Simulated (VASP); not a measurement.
# A VASP study of LaCoPO (LDA + U): structure first, properties next, part 2 of 7

Aim: relax LaCoPO with LDA + U, compute its properties on that cell and hold them against experiment. The start is a computed cell from the Materials Project.

VASP 6.6.1; LDA, DFT+U (Co d 5 eV), spin-polarised from a ferromagnetic start; plane waves and PAW (La, Co, P, O).

So far: Set-up; Relaxing cell and atoms (LDA + U).

**2. Relaxing cell and atoms (LDA + U) (continued)**

Parts of OUTCAR (step 2):

```text
ion  position               nearest neighbor table
   1  0.000  0.500  0.847-   7 2.36   8 2.36   7 2.36   8 2.36
   2  0.500  0.000  0.153-   7 2.36   8 2.36   8 2.36   7 2.36
   3  0.500  0.500  0.500-   5 2.22   6 2.22   5 2.22   6 2.22   4 2.82   4 2.82   4 2.82   4 2.82

  LATTYP: Found a simple tetragonal cell.
 ALAT       =     3.9912560000
 C/A-ratio  =     2.0707581774

 Subroutine GETGRP returns: Found 16 space group operations
 (whereof  8 operations were pure point group operations)

The static configuration has the point symmetry D_2d.
 The point group associated with its full space group is D_4h.

 Found     20 irreducible k-points:

   k-points           NKPTS =     20   k-points in BZ     NKDIM =     20   number of bands    NBANDS=     46

   dimension x,y,z NGX =    30 NGY =   30 NGZ =   64
   dimension x,y,z NGXF=    60 NGYF=   60 NGZF=  128

   ENCUT  =  520.0 eV  38.22 Ry    6.18 a.u.   7.42  7.42 15.37*2*pi/ulx,y,z

   NELECT =      62.0000    total number of electrons

 k-points in reciprocal lattice and weights: Automatic mesh
   0.00000000  0.00000000  0.00000000       0.009
   0.16666667  0.00000000  0.00000000       0.037
   0.33333333  0.00000000  0.00000000       0.037
   0.50000000  0.00000000  0.00000000       0.019
   0.16666667  0.16666667  0.00000000       0.037
   0.33333333  0.16666667  0.00000000       0.074
   0.50000000  0.16666667  0.00000000       0.037
   0.33333333  0.33333333  0.00000000       0.037
   0.50000000  0.33333333  0.00000000       0.037
[...]
0.50000000  0.33333333  0.33333333       0.074
   0.50000000  0.50000000  0.33333333       0.019

atom =   3  type =  2  l = 2

 onsite density matrix

spin component  1

  0.9348  0.0000  0.0000  0.0000  0.0000
  0.0000  0.8476  0.0000  0.0000 -0.0000
  0.0000  0.0000  0.8651  0.0000 -0.0000
  0.0000  0.0000  0.0000  0.8476  0.0000
  0.0000 -0.0000 -0.0000  0.0000  0.7914

spin component  2

  0.3255 -0.0000 -0.0000 -0.0000 -0.0000
 -0.0000  0.8207  0.0000 -0.0000 -0.0000
 -0.0000  0.0000  0.8028  0.0000 -0.0000
 -0.0000 -0.0000  0.0000  0.8207 -0.0000
 -0.0000 -0.0000 -0.0000 -0.0000  0.7590

 occupancies and eigenvectors

  o =  0.3255  v =  0.0000  0.0000  0.0000  0.0000  0.0000  1.0000  0.0000  0.0000  0.0000  0.0000      0.0000  0.0000  0.0000  0.0000  0.0000  0.0000  0.0000  0.0000  0.0000  0.0000
  o =  0.7590  v =  0.0000  0.0000  0.0000  0.0000  0.0000  0.0000  0.0000 -0.0000  0.0000 -1.0000      0.0000  0.0000  0.0000  0.0000  0.0000  0.0000  0.0000  0.0000  0.0000  0.0000
  o =  0.7914  v =  0.0000 -0.0000 -0.0000 -0.0000 -1.0000  0.0000  0.0000  0.0000  0.0000  0.0000      0.0000  0.0000  0.0000  0.0000  0.0000  0.0000  0.0000  0.0000  0.0000  0.0000
  o =  0.8028  v =  0.0000  0.0000  0.0000  0.0000  0.0000  0.0000 -0.0000 -1.0000 -0.0000  0.0000      0.0000  0.0000  0.0000  0.0000  0.0000  0.0000  0.0000  0.0000  0.0000  0.0000
  o =  0.8207  v =  0.0000  0.0000  0.0000  0.0000  0.0000  0.0000 -0.9302 -0.0000  0.3671 -0.0000      0.0000  0.0000  0.0000  0.0000  0.0000  0.0000  0.0000  0.0000  0.0000  0.0000
  o =  0.8207  v =  0.0000  0.0000  0.0000  0.0000  0.0000  0.0000  0.3671 -0.0000  0.9302  0.0000      0.0000  0.0000  0.0000  0.0000  0.0000  0.0000  0.0000  0.0000  0.0000  0.0000
  o =  0.8476  v =  0.0000  0.9999  0.0000  0.0114 -0.0000  0.0000  0.0000  0.0000  0.0000  0.0000      0.0000  0.0000  0.0000  0.0000  0.0000  0.0000  0.0000  0.0000  0.0000  0.0000
  o =  0.8476  v =  0.0000 -0.0114  0.0000  0.9999 -0.0000  0.0000  0.0000  0.0000  0.0000  0.0000      0.0000  0.0000  0.0000  0.0000  0.0000  0.0000  0.0000  0.0000  0.0000  0.0000
  o =  0.8651  v =  0.0000  0.0000  1.0000 -0.0000 -0.0000  0.0000  0.0000  0.0000  0.0000  0.0000      0.0000  0.0000  0.0000  0.0000  0.0000  0.0000  0.0000  0.0000  0.0000  0.0000
  o =  0.9348  v =  1.0000  0.0000  0.0000  0.0000  0.0000  0.0000  0.0000  0.0000  0.0000  0.0000      0.0000  0.0000  0.0000  0.0000  0.0000  0.0000  0.0000  0.0000  0.0000  0.0000

atom =   4  type =  2  l = 2

 onsite density matrix

spin component  1

  0.9348 -0.0000  0.0000  0.0000  0.0000
 -0.0000  0.8476  0.0000  0.0000 -0.0000
  0.0000  0.0000  0.8651  0.0000  0.0000
  0.0000  0.0000  0.0000  0.8476 -0.0000
  0.0000 -0.0000  0.0000 -0.0000  0.7914

spin component  2

  0.3255 -0.0000 -0.0000  0.0000 -0.0000
 -0.0000  0.8207 -0.0000 -0.0000 -0.0000
 -0.0000 -0.0000  0.8028  0.0000  0.0000
  0.0000 -0.0000  0.0000  0.8207 -0.0000
 -0.0000 -0.0000  0.0000 -0.0000  0.7590

 occupancies and eigenvectors

  o =  0.3255  v =  0.0000  0.0000  0.0000  0.0000  0.0000  1.0000  0.0000  0.0000  0.0000  0.0000      0.0000  0.0000  0.0000  0.0000  0.0000  0.0000  0.0000  0.0000  0.0000  0.0000
  o =  0.7590  v =  0.0000  0.0000  0.0000  0.0000  0.0000  0.0000 -0.0000  0.0000  0.0000 -1.0000      0.0000  0.0000  0.0000  0.0000  0.0000  0.0000  0.0000  0.0000  0.0000  0.0000
  o =  0.7914  v =  0.0000  0.0000 -0.0000 -0.0000  1.0000  0.0000  0.0000  0.0000  0.0000  0.0000      0.0000  0.0000  0.0000  0.0000  0.0000  0.0000  0.0000  0.0000  0.0000  0.0000
  o =  0.8028  v =  0.0000  0.0000  0.0000  0.0000  0.0000  0.0000 -0.0000 -1.0000  0.0000 -0.0000      0.0000  0.0000  0.0000  0.0000  0.0000  0.0000  0.0000  0.0000  0.0000  0.0000
  o =  0.8207  v =  0.0000  0.0000  0.0000  0.0000  0.0000  0.0000  0.0771  0.0000  0.9970 -0.0000      0.0000  0.0000  0.0000  0.0000  0.0000  0.0000  0.0000  0.0000  0.0000  0.0000
  o =  0.8207  v =  0.0000  0.0000  0.0000  0.0000  0.0000  0.0000  0.9970 -0.0000 -0.0771 -0.0000      0.0000  0.0000  0.0000  0.0000  0.0000  0.0000  0.0000  0.0000  0.0000  0.0000
  o =  0.8476  v =  0.0000  0.9976  0.0000  0.0695 -0.0000  0.0000  0.0000  0.0000  0.0000  0.0000      0.0000  0.0000  0.0000  0.0000  0.0000  0.0000  0.0000  0.0000  0.0000  0.0000
  o =  0.8476  v =  0.0000  0.0695  0.0000 -0.9976 -0.0000  0.0000  0.0000  0.0000  0.0000  0.0000      0.0000  0.0000  0.0000  0.0000  0.0000  0.0000  0.0000  0.0000  0.0000  0.0000
  o =  0.8651  v =  0.0000 -0.0000  1.0000  0.0000  0.0000  0.0000  0.0000  0.0000  0.0000  0.0000      0.0000  0.0000  0.0000  0.0000  0.0000  0.0000  0.0000  0.0000  0.0000  0.0000
  o =  0.9348  v =  1.0000  0.0000  0.0000  0.0000  0.0000  0.0000  0.0000  0.0000  0.0000  0.0000      0.0000  0.0000  0.0000  0.0000  0.0000  0.0000  0.0000  0.0000  0.0000  0.0000

 average (electrostatic) potential at core
       1 -93.8023       2 -93.8023       3 -78.3954       4 -78.3954       5 -80.7906
       6 -80.7906       7 -67.2421       8 -67.2421

 E-fermi :   8.7872

 spin component 1
 k-point     1 :       0.0000    0.0000    0.0000
  band No.  band energies     occupation
    ...
     27       6.4748      1.00000
     28       6.5860      1.00000
     29       7.5066      1.00000
     30       7.5066      1.00000
     31       8.0497      1.00000
     32      10.5663      0.00000
     33      10.7965      0.00000
     34      11.1319      0.00000
     35      11.2204      0.00000
     36      11.2204      0.00000
    ...

 k-point     2 :       0.1667    0.0000    0.0000
  band No.  band energies     occupation
    ...
     27       6.3252      1.00000
     28       6.5553      1.00000
     29       6.9996      1.00000
     30       7.8191      1.00000
     31       8.0832      1.00000
     32      10.1200      0.00000
     33      10.7382      0.00000
     34      10.8833      0.00000
     35      10.9351      0.00000
     36      11.6171      0.00000
    ...

 k-point     3 :       0.3333    0.0000    0.0000
  band No.  band energies     occupation
    ...
     27       6.2648      1.00000
     28       6.3462      1.00000
     29       6.8340      1.00000
     30       7.8463      1.00000
     31       8.5289      1.00000
     32       9.5186      0.00000
     33      10.1538      0.00000
     34      10.2578      0.00000
     35      11.2677      0.00000
     36      11.6080      0.00000
    ...

 k-point     4 :       0.5000    0.0000    0.0000
  band No.  band energies     occupation
    ...
     26       5.6759      1.00000
     27       6.1735      1.00000
     28       6.1735      1.00000
     29       7.2182      1.00000
     30       7.2182      1.00000
     31       9.3367      0.00000
     32       9.3367      0.00000
     33       9.8033      0.00000
     34       9.8033      0.00000
     35      11.4513      0.00000
    ...

 k-point     5 :       0.1667    0.1667    0.0000
  band No.  band energies     occupation
    ...
     27       6.3113      1.00000
     28       6.5759      1.00000
     29       6.9371      1.00000
     30       7.3913      1.00000
     31       8.0612      1.00000
     32       9.8755      0.00000
     33       9.9314      0.00000
     34      10.3921      0.00000
     35      11.4036      0.00000
     36      11.7171      0.00000
    ...

 k-point     6 :       0.3333    0.1667    0.0000
  band No.  band energies     occupation
    ...
     27       6.3133      1.00000
     28       6.4742      1.00000
     29       6.7003      1.00000
     30       7.7471      1.00000
     31       7.8332      1.00000
     32       9.1951      0.00000
     33       9.2786      0.00000
     34       9.7989      0.00000
     35      11.6410      0.00000
     36      11.9543      0.00000
    ...

  Total       -0.0047722     -0.0047722     -0.0125234      0.0000000      0.0000000     -0.0000000
  in kB       -0.0624630     -0.0624630     -0.1639163      0.0000000      0.0000000     -0.0000000
  external PRESSURE =      -0.0962807 kB  Pullay stress =       0.0000000 kB

  energy-cutoff  :      520.00
  volume of cell :      122.41
      direct lattice vectors                 reciprocal lattice vectors
     3.908486210  0.000000000 -0.000000000     0.255853532  0.000000000 -0.000000000
     0.000000000  3.908486210  0.000000000     0.000000000  0.255853532  0.000000000
     0.000000000  0.000000000  8.012974814     0.000000000  0.000000000  0.124797597

 POSITION                                       TOTAL-FORCE (eV/Angst)
 -----------------------------------------------------------------------------------
      0.00000      1.95424      6.76136        -0.000000      0.000000     -0.004105
      1.95424      0.00000      1.25161         0.000000      0.000000      0.004105
      1.95424      1.95424      4.00649        -0.000000     -0.000000      0.000000
      0.00000      0.00000      4.00649        -0.000000      0.000000      0.000000
      1.95424      0.00000      4.93390         0.000000      0.000000      0.002307
      0.00000      1.95424      3.07908        -0.000000      0.000000     -0.002307
      0.00000      3.90849      0.00000        -0.000000      0.000000      0.000000
      1.95424      1.95424      0.00000        -0.000000     -0.000000      0.000000
 -----------------------------------------------------------------------------------
    total drift:                                0.000000      0.000000      0.000000

  FREE ENERGIE OF THE ION-ELECTRON SYSTEM (eV)
  ---------------------------------------------------
  free  energy   TOTEN  =       -59.3515641722 eV

  energy  without entropy=      -59.3504574441  energy(sigma->0) =      -59.35101081

 reached required accuracy - stopping structural energy minimisation

 total charge
# of ion       s       p       d       f       tot
--------------------------------------------------
    1        2.040   5.675   0.736   0.272   8.723
    2        2.040   5.675   0.736   0.272   8.723
    3        0.478   0.585   7.772   0.000   8.835
    4        0.478   0.585   7.772   0.000   8.835
    5        1.037   1.479   0.000   0.000   2.516
    6        1.037   1.479   0.000   0.000   2.516
    7        1.562   3.472   0.000   0.000   5.034
    8        1.562   3.472   0.000   0.000   5.034
--------------------------------------------------
tot         10.235  22.421  17.015   0.545  50.217

 magnetization (x)
# of ion       s       p       d       f       tot
--------------------------------------------------
    1       -0.001   0.000  -0.000  -0.002  -0.003
    2       -0.001   0.000  -0.000  -0.002  -0.003
    3        0.011  -0.005   0.758   0.000   0.764
    4        0.011  -0.005   0.758   0.000   0.764
    5       -0.000  -0.012   0.000   0.000  -0.012
    6       -0.000  -0.012   0.000   0.000  -0.012
    7       -0.000  -0.001   0.000   0.000  -0.001
    8       -0.000  -0.001   0.000   0.000  -0.001
--------------------------------------------------
tot          0.020  -0.036   1.516  -0.004   1.495

[... 6 further parts left out ...]
```

The magnetic state follows from one typed start and may not be the lowest. The k-mesh is coarse for a metal. The run keeps the 16 symmetry operations of its start, so it cannot find a distortion of lower symmetry.

Step by step:

```
step  energy less that of the first step (eV)  largest force (eV/Å)  pressure (GPa)  volume (Å³)
   1                                   0.0000                0.8431           -9.04       131.66
   2                                   0.1402                2.1027           14.05       114.74
   3                                  -0.2621                0.6234           -0.31       123.68
   4                                  -0.2622                0.6480           -0.12       123.52
   5                                  -0.2850                0.0994           -0.01       122.69
   6                                  -0.2857                0.0436            0.06       122.51
   7                                  -0.2857                0.0404            0.06       122.53
   8                                  -0.2866                0.0140           -0.14       122.62
   9                                  -0.2867                0.0277           -0.40       122.71
  10                                  -0.2868                0.0177           -0.30       122.67
  11                                  -0.2871                0.0263            0.13       122.33
  12                                  -0.2871                0.0148            0.00       122.42
  13                                  -0.2871                0.0122           -0.01       122.42
  14                                  -0.2871                0.0041           -0.01       122.41
```

```
conventional cell, symmetrised  before  after  change
                         a (Å)   3.991  3.908  -2.1 %
                         b (Å)   3.991  3.908  -2.1 %
                         c (Å)   8.265  8.013  -3.0 %
              volume (Å³/atom)   16.46  15.30  -7.0 %
```

The atoms that moved most (Å, as changes of fractional coordinates times the final cell):

```
atom     dx     dy      dz  length
 La2  0.000  0.000   0.025   0.025
 La1  0.000  0.000  -0.025   0.025
  P6  0.000  0.000   0.021   0.021
  P5  0.000  0.000  -0.021   0.021
```

Final coordinates:

```
La Co P O
1.0
     3.90849    0.00000    0.00000
     0.00000    3.90849    0.00000
     0.00000    0.00000    8.01297
La Co P O
2 2 2 2
Direct
  0.00000 0.50000 0.84380
  0.50000 0.00000 0.15620
  0.50000 0.50000 0.50000
  0.00000 0.00000 0.50000
  0.50000 0.00000 0.61574
  0.00000 0.50000 0.38426
  0.00000 0.00000 0.00000
  0.50000 0.50000 0.00000
```

This step gave:

```yaml
electrons: 62
bands: 46
irreducible_k_points: 20
symmetry_operations: 16
free_energy_toten: -59.3516 eV
energy_at_zero_smearing: -59.3510 eV
fermi_energy: 8.787 eV
pressure: -0.009628 GPa
moment_of_the_cell_from_the_last_line_of_the_log: 1.391 μB
metallic: yes
scf_cycles_over_all_ionic_steps: 138
```

Spin moment in the PAW sphere by atom:

```
atom  spin moment in the PAW sphere (μB)
 La1                              -0.003
 La2                              -0.003
 Co3                               0.764
 Co4                               0.764
  P5                              -0.012
  P6                              -0.012
  O7                              -0.001
  O8                              -0.001
```

It ends with a largest force of 0.004 eV/Å and a pressure of -0.01 GPa.

Wall times in the study that this comes from, which may hold more runs than are used here (VASP, LDA+U, spin-polarised, LaCoPO, 8 atoms, cutoff 520 eV), all on 4 MPI ranks of AMD EPYC 7R43 (Zen 3), shared host:

| run | k-mesh | runs | wall time |
| --- | --- | --- | --- |
| cell relaxation | 6×6×3 | 2 | 79 s to 9.2 min each |
| SCF | 6×6×3 | 1 | 94 s |
| SCF and bands | 6×6×3 | 1 | 6.5 min |
| SCF and DOS | 9×9×4 | 1 | 4.5 min |
| SCF and field gradients | 6×6×3 | 1 | 1.8 min |

(Continued in part 3 of 7.)

[Lines on the potential files, build, host, timing and source positions are cut from VASP's logs without a mark.]

[Logs are printed without paths, hosts, clocks, repeated set-up lines and the standing remarks that a program may print on its own settings, such as how far it seeks lower states.]

[Hosts, paths, dates, database ids (printed as entryN), source tags and the programs' standing remarks are cut or masked in the printed files.]

[A measured line is paired with the nearest computed mode of its activity, which favours agreement.]

[In band tables of VASP the shares of atoms and orbitals are scaled to a sum of 1 inside the atoms' spheres.]
